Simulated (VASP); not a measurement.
# SrSi (Cmcm) in VASP: single point with PBE

Aim: the single point of SrSi with PBE.

Everything below comes from runs of VASP 6.6.1. Logs are shortened: lines on timing, memory, paths and dates and some standing lists are left out, and cuts for length are marked.

**1. Starting point**

The structure is orthorhombic, space group Cmcm (No. 63). The conventional cell has a = 4.818 Å, b = 11.378 Å, c = 4.047 Å, α = 90.00°, β = 90.00°, γ = 90.00°. Sr (site symmetry m2m) has 7 Si at 3.26 to 3.38 Å as nearest neighbours. Si (site symmetry m2m) is surrounded by 2 Si at 2.49 Å.

The cell is a database's computed one.

**2. Single point, PBE**

Input file INCAR:

```
ALGO = Fast
EDIFF = 1E-6
ENCUT = 520
GGA = PE
ISIF = 2
ISMEAR = 0
LASPH = True
LCHARG = False
LREAL = False
LWAVE = False
NBANDS = 22
NELM = 100
PREC = Accurate
SIGMA = 0.1
```

Input file KPOINTS:

```
k-points
0
Gamma
  10 10 12
```

Input file POSCAR:

```
SrSi
1.0
    2.4088999065     -5.6890937338      0.0000000000
    2.4088999065      5.6890937338      0.0000000000
    0.0000000000      0.0000000000      4.0465245374
Sr Si
2 2
Direct
    0.3606753614      0.6393246386      0.2500000000
    0.6393246386      0.3606753614      0.7500000000
    0.0639728693      0.9360271307      0.2500000000
    0.9360271307      0.0639728693      0.7500000000
```

Potentials or basis: VASP PAW PBE potentials, release 64 (Sr_sv, Si).

Launch:

```
$ cat potpaw_PBE.64/Sr_sv/POTCAR potpaw_PBE.64/Si/POTCAR > POTCAR
$ mpirun -np 1 vasp_std > vasp.out
```

OUTCAR:

```text
EDIFF = 1E-6
   ENCUT = 520
   GGA = PE
   ISIF = 2
   ISMEAR = 0
   LASPH = True
   LREAL = False
   NELM = 100
   PREC = Accurate

 ion  position               nearest neighbor table
   1  0.361  0.639  0.250-   4 3.26   4 3.26   4 3.26   4 3.26   3 3.34   3 3.34   3 3.38   2 3.76
                             2 3.76   2 4.03   2 4.03   2 4.03   2 4.03
   2  0.639  0.361  0.750-   3 3.26   3 3.26   3 3.26   3 3.26   4 3.34   4 3.34   4 3.38   1 3.76
                             1 3.76   1 4.03   1 4.03   1 4.03   1 4.03
   3  0.064  0.936  0.250-   4 2.49   4 2.49   2 3.26   2 3.26   2 3.26   2 3.26   1 3.34   1 3.34
                             1 3.38
   4  0.936  0.064  0.750-   3 2.49   3 2.49   1 3.26   1 3.26   1 3.26   1 3.26   2 3.34   2 3.34
                             2 3.38

  LATTYP: Found a base centered orthorhombic cell.
 ALAT       =     4.8177998130
 B/A-ratio  =     2.3616978516
 C/A-ratio  =     0.8399113069

  Lattice vectors:

 A1 = (   2.4088999065,  -5.6890937338,   0.0000000000)
 A2 = (   2.4088999065,   5.6890937338,   0.0000000000)
 A3 = (   0.0000000000,   0.0000000000,   4.0465245374)

Analysis of symmetry for initial positions (statically):
=====================================================================
 Subroutine PRICEL returns:
 Original cell was already a primitive cell.

 Routine SETGRP: Setting up the symmetry group for a
 base centered orthorhombic supercell.

 Subroutine GETGRP returns: Found  8 space group operations
 (whereof  4 operations were pure point group operations)
 out of a pool of  8 trial point group operations.

The static configuration has the point symmetry C_2h.
 The point group associated with its full space group is D_2h.

Analysis of symmetry for dynamics (positions and initial velocities):
=====================================================================
 Subroutine PRICEL returns:
 Original cell was already a primitive cell.

 Routine SETGRP: Setting up the symmetry group for a
 base centered orthorhombic supercell.

 Subroutine GETGRP returns: Found  8 space group operations
 (whereof  4 operations were pure point group operations)
 out of a pool of  8 trial point group operations.

The dynamic configuration has the point symmetry C_2h.
 The point group associated with its full space group is D_2h.

 Subroutine INISYM returns: Found  8 space group operations
 (whereof  4 operations are pure point group operations),
 and found     1 'primitive' translations

----------------------------------------------------------------------------------------

                                     Primitive cell
[... 100 lines left out ...]
   NFREE  =      0    steps in history (QN), initial steepest desc. (CG)
   ISIF   =      2    stress and relaxation
   ISYM   =      2    0-nonsym 1-usesym 2-fastsym
   POTIM  = 0.5000    time-step for ionic-motion
   TEBEG  =    0.0;   TEEND  =   0.0 temperature during run
   PSTRESS=    0.0 pullay stress
   NELECT =      28.0000    total number of electrons
   NUPDOWN=      -1.0000    fix difference up-down
   EMIN   =  10.00;   EMAX   =-10.00  energy-range for DOS
   EFERMI =   0.00;   METHOD = LEGACY
   ISMEAR =     0;   SIGMA  =   0.10  broadening in eV -4-tet -1-fermi 0-gaus
   EFERMI_NEDOS =   21; number of points for ismear=-14 and -15
   IALGO  =     68    algorithm
   IMIX   =      4    mixing-type and parameters
     AMIX     =   0.40;   BMIX     =  1.00
     AMIX_MAG =   1.60;   BMIX_MAG =  1.00
  volume/ion in A,a.u.               =      27.73       187.12
  Fermi-wavevector in a.u.,A,eV,Ry     =   1.034672  1.955247 14.565674  1.070547
  Thomas-Fermi vector in A             =   2.168979
   LORBIT       =      0    0 simple, 1 ext, 2 COOP (PROOUT), +10 PAW based schemes
   GGA     = PE    functional components
   LHFCALC =     F    Hartree Fock is set to
   AEXX    =    0.0000 exact exchange contribution
   IVDW    =     0    specifies the selected vdW correction
   LEPSILON=     F    determine dielectric tensor
   LRPA    =     F    only Hartree local field effects (RPA)
 non-spin polarized calculation
 RMM-DIIS sequential band-by-band and
 Gauss-broadening in eV      SIGMA  =   0.10
  energy-cutoff  :      520.00
  volume of cell :      110.91
 maximum number of plane-waves:      3007
 NGX is ok and might be reduce to    48
   NGX = 23   NGY = 23   NGZ = 15

 number of electron      28.0000000 magnetization

 Free energy of the ion-electron system (eV)
  ---------------------------------------------------
  ext. energy  EPLUGINS =         0.00000000
  ---------------------------------------------------
  free energy    TOTEN  =       -16.00011320 eV

  energy without entropy =      -15.99198791  energy(sigma->0) =      -15.99605055

 E-fermi :   4.2098     XC(G=0):  -9.0431

 val. band max:        4.2043323561   @ k =   0.1000   0.0000   0.1667
 cond. band min:       4.2151074159   @ k =   0.4000   0.4000   0.0000
 fundamental gap:      0.0107750599
 Fermi energy:         4.2098222494

 k-point     1 :       0.0000    0.0000    0.0000
  band No.  band energies     occupation
      1     -31.3889      2.00000
      2     -31.3412      2.00000
      3     -13.6674      2.00000
      4     -13.4637      2.00000
      5     -13.4044      2.00000
      6     -13.3861      2.00000
[... 589 lines left out ...]
     21       8.4387      0.00000
     22       8.6065      0.00000

 [... further k-points ...]

------------------------ aborting loop because EDIFF is reached ----------------------------------------

  FORCE on cell =-STRESS in cart. coord.  units (eV):
  Direction    XX          YY          ZZ          XY          YZ          ZX
  --------------------------------------------------------------------------------------
  -------------------------------------------------------------------------------------
  Total        0.0625444      0.0613898      0.0393070      0.0000000      0.0000000      0.0000000
  in kB        0.9034939      0.8868140      0.5678141      0.0000000      0.0000000      0.0000000
  external PRESSURE =       0.7860407 kB  Pullay stress =       0.0000000 kB

 VOLUME and BASIS-vectors are now :
 -----------------------------------------------------------------------------
  energy-cutoff  :      520.00
  volume of cell :      110.91
      direct lattice vectors                 reciprocal lattice vectors
     2.408899906 -5.689093734  0.000000000     0.207563626 -0.087887460  0.000000000
     2.408899906  5.689093734  0.000000000     0.207563626  0.087887460  0.000000000
     0.000000000  0.000000000  4.046524537     0.000000000  0.000000000  0.247125648

 POSITION                                       TOTAL-FORCE (eV/Angst)
 -----------------------------------------------------------------------------------
      2.40890      1.58526      1.01163         0.000000      0.002937     -0.000000
      2.40890     -1.58526      3.03489         0.000000     -0.002937      0.000000
      2.40890      4.96120      1.01163         0.000000      0.011890      0.000000
      2.40890     -4.96120      3.03489         0.000000     -0.011890      0.000000
 -----------------------------------------------------------------------------------
    total drift:                                0.000000      0.000000     -0.000000

  FREE ENERGIE OF THE ION-ELECTRON SYSTEM (eV)
  ---------------------------------------------------
  free  energy   TOTEN  =       -16.0001131957 eV

  energy  without entropy=      -15.9919879142  energy(sigma->0) =      -15.99605055
```

It took 6 min on 1 thread of Intel Xeon 6975P-C (Granite Rapids), shared host; peak memory 0.59 GiB.

Results:

```yaml
Free_energy: -16.0001 eV
Pressure: 0.1 GPa
Largest_force: 0.012 eV/Å
Band_gap_on_the_k_mesh: none (metal or under the smearing width)
```

Forces in eV/Å, atoms in the order of the input:
```
Sr   0.000  0.003  0.000
Sr   0.000 -0.003  0.000
Si   0.000  0.012  0.000
Si   0.000 -0.012  0.000
```
